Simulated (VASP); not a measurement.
# FeSi64 (a cell with a defect) in VASP: single point with PBE0

Aim: the single point of FeSi64 (a cell with a defect) with PBE0.

All numbers are computed with VASP 6.6.1; they aren't measurements. Logs are shortened: lines on timing, memory, paths and dates and some standing lists are left out, and cuts for length are marked.

### 1 The cell of the first run

The cell holds a defect, 65 atoms: a = 10.939 Å, b = 10.939 Å, c = 10.939 Å, α = 90.00°, β = 90.00°, γ = 90.00°.

### 2 Single point, PBE0, collinear spin, ferromagnetic start

POSCAR reads:

```
FeSi64
1.0
   10.9394001200      0.0000000000      0.0000000000
    0.0000000000     10.9394001200      0.0000000000
    0.0000000000      0.0000000000     10.9394001200
Si Fe
64 1
Direct
    0.1248973330      0.1249029520      0.1245338990
    0.1252189540      0.3753973090      0.3747012890
    0.3752573400      0.1253236660      0.3749577930
    0.3751444800      0.3751304160      0.1250396500
    0.0001331780      0.0000909670     -0.0002588200
    0.0009533140      0.2499809680      0.2496976350
    0.2501447930      0.0009389060      0.2497047070
    0.2499668270      0.2500929730      0.0005416220
    0.1237790890      0.1238622490      0.6259092030
    0.1257327960      0.3751959400      0.8747172580
    0.3751250190      0.1257869820      0.8748277370
    0.3752896980      0.3751399750      0.6248374710
   -0.0001791770     -0.0001696730      0.4992305320
   -0.0000979520      0.2507697980      0.7499747490
    0.2506817410      0.0001207120      0.7499950130
    0.2480666590      0.2483848490      0.5018342700
    0.1239660830      0.6264696540      0.1233540240
    0.1257263740      0.8752038920      0.3748294190
    0.3752843750      0.6252660980      0.3748098230
    0.3752865720      0.8751917060      0.1252779750
   -0.0000534550      0.4996173310     -0.0005511240
    0.0000789470      0.7503018340      0.2503767530
    0.2483104050      0.5024093140      0.2478416210
    0.2507191380      0.7505877900     -0.0004873180
    0.1248600570      0.6254783250      0.6251390930
    0.1252452300      0.8753035290      0.8747930660
    0.3751778030      0.6248221650      0.8749189100
    0.3751525770      0.8751945800      0.6244667710
    0.0008181190      0.5003211760      0.5000559490
    0.0001798190      0.7503628500      0.7499690380
    0.2501221220      0.5004192560      0.7491366860
    0.2500389140      0.7494925800      0.5000624920
    0.6264212900      0.1241222660      0.1235601180
    0.6251606300      0.3753182160      0.3747756930
    0.8751603250      0.1256837100      0.3748006490
    0.8753434340      0.3751209550      0.1253137650
    0.4996670140      0.0000823240     -0.0003740410
    0.5020582850      0.2482639580      0.2480088120
    0.7504190730      0.0000978950      0.2502267950
    0.7504263410      0.2508004790     -0.0004638520
    0.6255082950      0.1247772130      0.6252520890
    0.6247124410      0.3753762840      0.8748208410
    0.8752624270      0.1251745520      0.8748059610
    0.8749806110      0.3752248930      0.6243087670
    0.5003715050      0.0008743970      0.5000966610
    0.5004819450      0.2499837860      0.7491912330
    0.7504487710      0.0000931360      0.7499267780
    0.7493471970      0.2499368060      0.4999566730
    0.6255477590      0.6254440660      0.1245529350
    0.6247093490      0.8753296270      0.3747762390
    0.8751360470      0.6247102450      0.3748487100
    0.8753056310      0.8751740100      0.1248784810
    0.5002672050      0.5003923320      0.0006407800
    0.5005016750      0.7495262230      0.2496261240
    0.7496028630      0.5003875720      0.2495226000
    0.7502660250      0.7503452090     -0.0002014610
    0.6263375450      0.6266378090      0.6261275000
    0.6252875330      0.8753020320      0.8748990570
    0.8751717160      0.6252651460      0.8748030970
    0.8751555400      0.8751105320      0.6248499250
    0.5022123670      0.5021729320      0.5018314870
    0.4996770160      0.7505424130      0.7502075880
    0.7503279430      0.4998121010      0.7500024720
    0.7503701290      0.7504827790      0.4992639570
    0.3749985450      0.3754077070      0.3749652950
```

INCAR.step1 reads:

```
  PREC = Accurate
  ENCUT = 520
  EDIFF = 1E-5
  ISMEAR = -1
  SIGMA = 0.01
  LREAL = Auto
  LASPH = T
  NELM = 150
  ALGO = Normal
  ISIF = 2
  LWAVE = T
  LCHARG = F
  ISPIN = 2
  MAGMOM = 0 0 0 0 0 0 0 0 0 0 0 0 0 0 0 0 0 0 0 0 0 0 0 0 0 0 0 0 0 0 0 0 0 0 0 0 0 0 0 0 0 0 0 0 0 0 0 0 0 0 0 0 0 0 0 0 0 0 0 0 0 0 0 0 2
  LORBIT = 11
  NUPDOWN = 2.0
  LMAXMIX = 4
  GGA = PE
  NBANDS = 174
  LUSENCCL = F
```

INCAR.step2 reads:

```
  PREC = Accurate
  ENCUT = 520
  EDIFF = 1E-6
  ISMEAR = -1
  SIGMA = 0.01
  LREAL = Auto
  LASPH = T
  NELM = 150
  ALGO = Normal
  ISIF = 2
  LWAVE = F
  LCHARG = F
  ISPIN = 2
  MAGMOM = 0 0 0 0 0 0 0 0 0 0 0 0 0 0 0 0 0 0 0 0 0 0 0 0 0 0 0 0 0 0 0 0 0 0 0 0 0 0 0 0 0 0 0 0 0 0 0 0 0 0 0 0 0 0 0 0 0 0 0 0 0 0 0 0 2
  LORBIT = 11
  NUPDOWN = 2.0
  LMAXMIX = 4
  GGA = PE
  LHFCALC = T
  AEXX = 0.25
  PRECFOCK = Fast
  ISTART = 1
  NBANDS = 174
  LUSENCCL = F
```

KPOINTS reads:

```
regular mesh
0
Gamma
  1 1 1
```

Potentials or basis: VASP PAW PBE potentials, release 64 (Si, Fe).

Started as:

```console
> cat potpaw_PBE.64/Si/POTCAR potpaw_PBE.64/Fe/POTCAR > POTCAR
> cp INCAR.step1 INCAR
> mpirun -np 1 vasp_gam > vasp.out
> cp INCAR.step2 INCAR
> mpirun -np 1 vasp_gam > vasp.out
```

OUTCAR:

```text
PREC = Accurate
   ENCUT = 520
   EDIFF = 1E-6
   ISMEAR = -1
   LREAL = Auto
   LASPH = T
   NELM = 150
   ISIF = 2
   ISPIN = 2
   LORBIT = 11
   NUPDOWN = 2.0
   GGA = PE
   LHFCALC = T
   AEXX = 0.25
   PRECFOCK = Fast
   ISTART = 1

 ion  position               nearest neighbor table
   1  0.125  0.125  0.125-   6 2.36   8 2.36   5 2.36   7 2.36
   2  0.125  0.375  0.375-  29 2.37   6 2.37  23 2.38  16 2.38  65 2.73
   3  0.375  0.125  0.375-  45 2.37   7 2.37  38 2.38  16 2.38  65 2.74
   4  0.375  0.375  0.125-   8 2.37  53 2.37  38 2.38  23 2.38  65 2.73
   5  0.000  0.000  1.000-   1 2.36  26 2.37  52 2.37  43 2.37
   6  0.001  0.250  0.250-   1 2.36   2 2.37  36 2.37  35 2.37
   7  0.250  0.001  0.250-   1 2.36   3 2.37  18 2.37  20 2.37
   8  0.250  0.250  0.001-   1 2.36   4 2.37  10 2.37  11 2.37
   9  0.124  0.124  0.626-  16 2.36  13 2.37  15 2.37  14 2.37
  10  0.126  0.375  0.875-  21 2.37  14 2.37   8 2.37  31 2.37
  11  0.375  0.126  0.875-  15 2.37  37 2.37   8 2.37  46 2.37
  12  0.375  0.375  0.625-  46 2.37  31 2.37  61 2.38  16 2.38  65 2.73
  13  1.000  1.000  0.499-   9 2.37  18 2.37  35 2.37  60 2.37
  14  1.000  0.251  0.750-   9 2.37  10 2.37  44 2.37  43 2.37
  15  0.251  0.000  0.750-   9 2.37  28 2.37  11 2.37  26 2.37
  16  0.248  0.248  0.502-   9 2.36  12 2.38   2 2.38   3 2.38  65 2.41
  17  0.124  0.626  0.123-  23 2.36  24 2.37  22 2.37  21 2.37
[... 41 lines left out ...]
  59  0.875  0.625  0.875-  30 2.37  56 2.37  21 2.37  63 2.37
  60  0.875  0.875  0.625-  47 2.37  30 2.37  64 2.37  13 2.37
  61  0.502  0.502  0.502-  57 2.36  34 2.38  12 2.38  19 2.38  65 2.41
  62  0.500  0.751  0.750-  57 2.37  28 2.37  27 2.37  58 2.37
  63  0.750  0.500  0.750-  57 2.37  42 2.37  44 2.37  59 2.37
  64  0.750  0.750  0.499-  57 2.37  51 2.37  50 2.37  60 2.37
  65  0.375  0.375  0.375-  23 2.41  16 2.41  61 2.41  38 2.41   2 2.73  19 2.73  12 2.73   4 2.73
                             3 2.74  34 2.74

  LATTYP: Found a simple cubic cell.
 ALAT       =    10.9394001200

  Lattice vectors:

 A1 = (  10.9394001200,   0.0000000000,   0.0000000000)
 A2 = (   0.0000000000,  10.9394001200,   0.0000000000)
 A3 = (   0.0000000000,   0.0000000000,  10.9394001200)

Analysis of symmetry for initial positions (statically):
=====================================================================
 Subroutine PRICEL returns:
 Original cell was already a primitive cell.

 Routine SETGRP: Setting up the symmetry group for a
 simple cubic supercell.

 Subroutine GETGRP returns: Found  1 space group operations
 (whereof  1 operations were pure point group operations)
[... 281 lines left out ...]
  ---------------------------------------------------
  ext. energy  EPLUGINS =         0.00000000
  ---------------------------------------------------
  free energy    TOTEN  =      -442.16833710 eV

  energy without entropy =     -442.16833710  energy(sigma->0) =     -442.16833710

 E-fermi :   5.4209     XC(G=0):  -7.4304

 val. band max:        5.1607175555   @ k =   0.0000   0.0000   0.0000
 cond. band min:       6.8315028496   @ k =   0.0000   0.0000   0.0000
 fundamental gap:      1.6707852941
 Fermi energy:         5.2197463119

 spin component 1

 k-point     1 :       0.0000    0.0000    0.0000
  band No.  band energies     occupation
      1      -8.2666      1.00000
      2      -7.2576      1.00000
      3      -7.0619      1.00000
      4      -7.0616      1.00000
      5      -7.0609      1.00000
      6      -7.0063      1.00000
[... 136 lines left out ...]
    143       7.6036      0.00000
    144       7.6040      0.00000
 Fermi energy:         5.4208814154

 spin component 2

 k-point     1 :       0.0000    0.0000    0.0000
  band No.  band energies     occupation
      1      -8.2763      1.00000
      2      -7.2697      1.00000
      3      -7.0656      1.00000
      4      -7.0653      1.00000
      5      -7.0647      1.00000
      6      -7.0144      1.00000
[... 136 lines left out ...]
    143       7.7747      0.00000
    144       7.8824      0.00000
 [bands above 144 left out]

------------------------ aborting loop because EDIFF is reached ----------------------------------------

  FORCE on cell =-STRESS in cart. coord.  units (eV):
  Direction    XX          YY          ZZ          XY          YZ          ZX
  --------------------------------------------------------------------------------------
  -------------------------------------------------------------------------------------
  Total      -12.0567024    -12.0579481    -12.0455742     -0.0098362      0.0042497      0.0155598
  in kB      -14.7556587    -14.7571832    -14.7420393     -0.0120381      0.0052010      0.0190429
  external PRESSURE =     -14.7516271 kB  Pullay stress =       0.0000000 kB

 VOLUME and BASIS-vectors are now :
 -----------------------------------------------------------------------------
  energy-cutoff  :      520.00
  volume of cell :     1309.12
      direct lattice vectors                 reciprocal lattice vectors
    10.939400120  0.000000000  0.000000000     0.091412691  0.000000000  0.000000000
     0.000000000 10.939400120  0.000000000     0.000000000  0.091412691  0.000000000
     0.000000000  0.000000000 10.939400120     0.000000000  0.000000000  0.091412691

 POSITION                                       TOTAL-FORCE (eV/Angst)
 -----------------------------------------------------------------------------------
      1.36630      1.36636      1.36233         0.012749      0.000542      0.004709
      1.36982      4.10662      4.09901        -0.216924      0.001058      0.005006
      4.10509      1.37097      4.10181        -0.009042     -0.215618      0.004473
      4.10386      4.10370      1.36786         0.004261      0.013399     -0.227519
      0.00146      0.00100     10.93657         0.010164      0.012328      0.015114
      0.01043      2.73464      2.73154         0.000913      0.010052      0.007784
[... 57 lines left out ...]
      8.20860      8.20983      5.46165        -0.015149     -0.012213     -0.022256
      4.10226      4.10674      4.10190         0.006868     -0.007992     -0.002422
 -----------------------------------------------------------------------------------
    total drift:                                0.068958      0.060736     -0.045820

  FREE ENERGIE OF THE ION-ELECTRON SYSTEM (eV)
  ---------------------------------------------------
  free  energy   TOTEN  =      -442.1683370990 eV

  energy  without entropy=     -442.1683370990  energy(sigma->0) =     -442.16833710

 total charge

# of ion       s       p       d       tot
------------------------------------------
    1        0.747   0.966   0.000   1.713
    2        0.738   0.970   0.000   1.708
    3        0.738   0.970   0.000   1.708
    4        0.738   0.970   0.000   1.708
    5        0.746   0.966   0.000   1.712
    6        0.747   0.960   0.000   1.707
[... 57 lines left out ...]
   64        0.748   0.963   0.000   1.712
   65        0.321   0.403   6.525   7.249
--------------------------------------------------
tot         48.061  62.079   6.525 116.665

 magnetization (x)

# of ion       s       p       d       tot
------------------------------------------
    1       -0.001  -0.000   0.000  -0.001
    2        0.000  -0.015   0.000  -0.015
    3        0.000  -0.015   0.000  -0.015
    4        0.000  -0.015   0.000  -0.015
    5        0.000   0.000   0.000   0.000
    6       -0.000   0.003   0.000   0.003
[... 57 lines left out ...]
   64       -0.001   0.000   0.000  -0.001
   65        0.010   0.006   2.416   2.432
--------------------------------------------------
tot         -0.017   0.058   2.416   2.457
```

Wall time 22 min (1 × NVIDIA H100 80GB with 1 thread of AMD EPYC 7R13 (Zen 3), shared host); peak memory 1.9 GiB.

What came out:

```yaml
Free_energy: -442.1683 eV
Pressure: -1.5 GPa
Largest_force: 0.228 eV/Å
Net_moment: 2.00 μB per cell
Site_moments: Si -0.00, -0.01, +0.00, +0.02 (each value once); Fe +2.43 μB
Valence_electrons_inside_the_program's_atomic_spheres: Si 1.71; Fe 7.25
```

Forces on the atoms (eV/Å):
```
Si   0.013  0.001  0.005
Si  -0.217  0.001  0.005
Si  -0.009 -0.216  0.004
Si   0.004  0.013 -0.228
Si   0.010  0.012  0.015
Si   0.001  0.010  0.008
Si   0.003 -0.001  0.004
Si   0.007  0.005  0.003
Si   0.008  0.021  0.000
Si   0.010  0.002 -0.001
Si   0.005  0.012  0.003
Si  -0.002  0.004  0.215
Si   0.013  0.013 -0.022
Si   0.012  0.015 -0.012
Si   0.019  0.005 -0.009
Si  -0.030 -0.045  0.034
Si   0.007 -0.013  0.019
Si   0.018 -0.005 -0.002
Si   0.002  0.222  0.005
Si   0.000  0.007  0.024
Si   0.013 -0.021  0.017
Si   0.004 -0.004  0.020
Si  -0.049  0.033 -0.043
Si   0.022 -0.016  0.018
Si   0.010 -0.005 -0.004
Si  -0.019  0.010 -0.005
Si   0.007 -0.025 -0.005
Si   0.002  0.004 -0.022
Si  -0.005 -0.002 -0.011
Si   0.005 -0.022 -0.015
Si   0.006 -0.008 -0.002
Si   0.005  0.001 -0.010
Si  -0.015  0.007  0.011
Si   0.221 -0.001  0.000
Si  -0.002  0.016  0.002
Si  -0.004  0.003  0.010
Si  -0.022  0.009  0.006
Si   0.049 -0.037 -0.043
Si  -0.010  0.002  0.026
Si  -0.007  0.022  0.011
Si  -0.001  0.011 -0.013
Si  -0.021 -0.004  0.003
Si   0.002 -0.007  0.003
Si   0.006 -0.007 -0.015
Si  -0.013 -0.002 -0.006
Si  -0.014  0.013  0.002
Si  -0.024  0.008 -0.007
Si   0.003  0.013 -0.003
Si  -0.010 -0.001  0.000
Si  -0.012  0.003 -0.002
Si   0.010 -0.021 -0.002
Si  -0.002  0.002 -0.019
Si  -0.006 -0.012 -0.001
Si  -0.014  0.000  0.010
Si  -0.001 -0.017  0.020
Si  -0.005 -0.018  0.012
Si  -0.009 -0.018 -0.015
Si   0.019  0.007 -0.001
Si   0.001  0.024 -0.002
Si   0.011  0.003  0.013
Si   0.036  0.043  0.037
Si  -0.024 -0.011 -0.010
Si  -0.008 -0.019 -0.009
Si  -0.015 -0.012 -0.022
Fe   0.007 -0.008 -0.002
```

Caveat: the k points lie up to 0.57 Å⁻¹ apart; the PAW data sets were made with another functional, which shifts forces and pressure a little; the total moment is fixed, so each spin has its own Fermi level and the state may be an excited one.
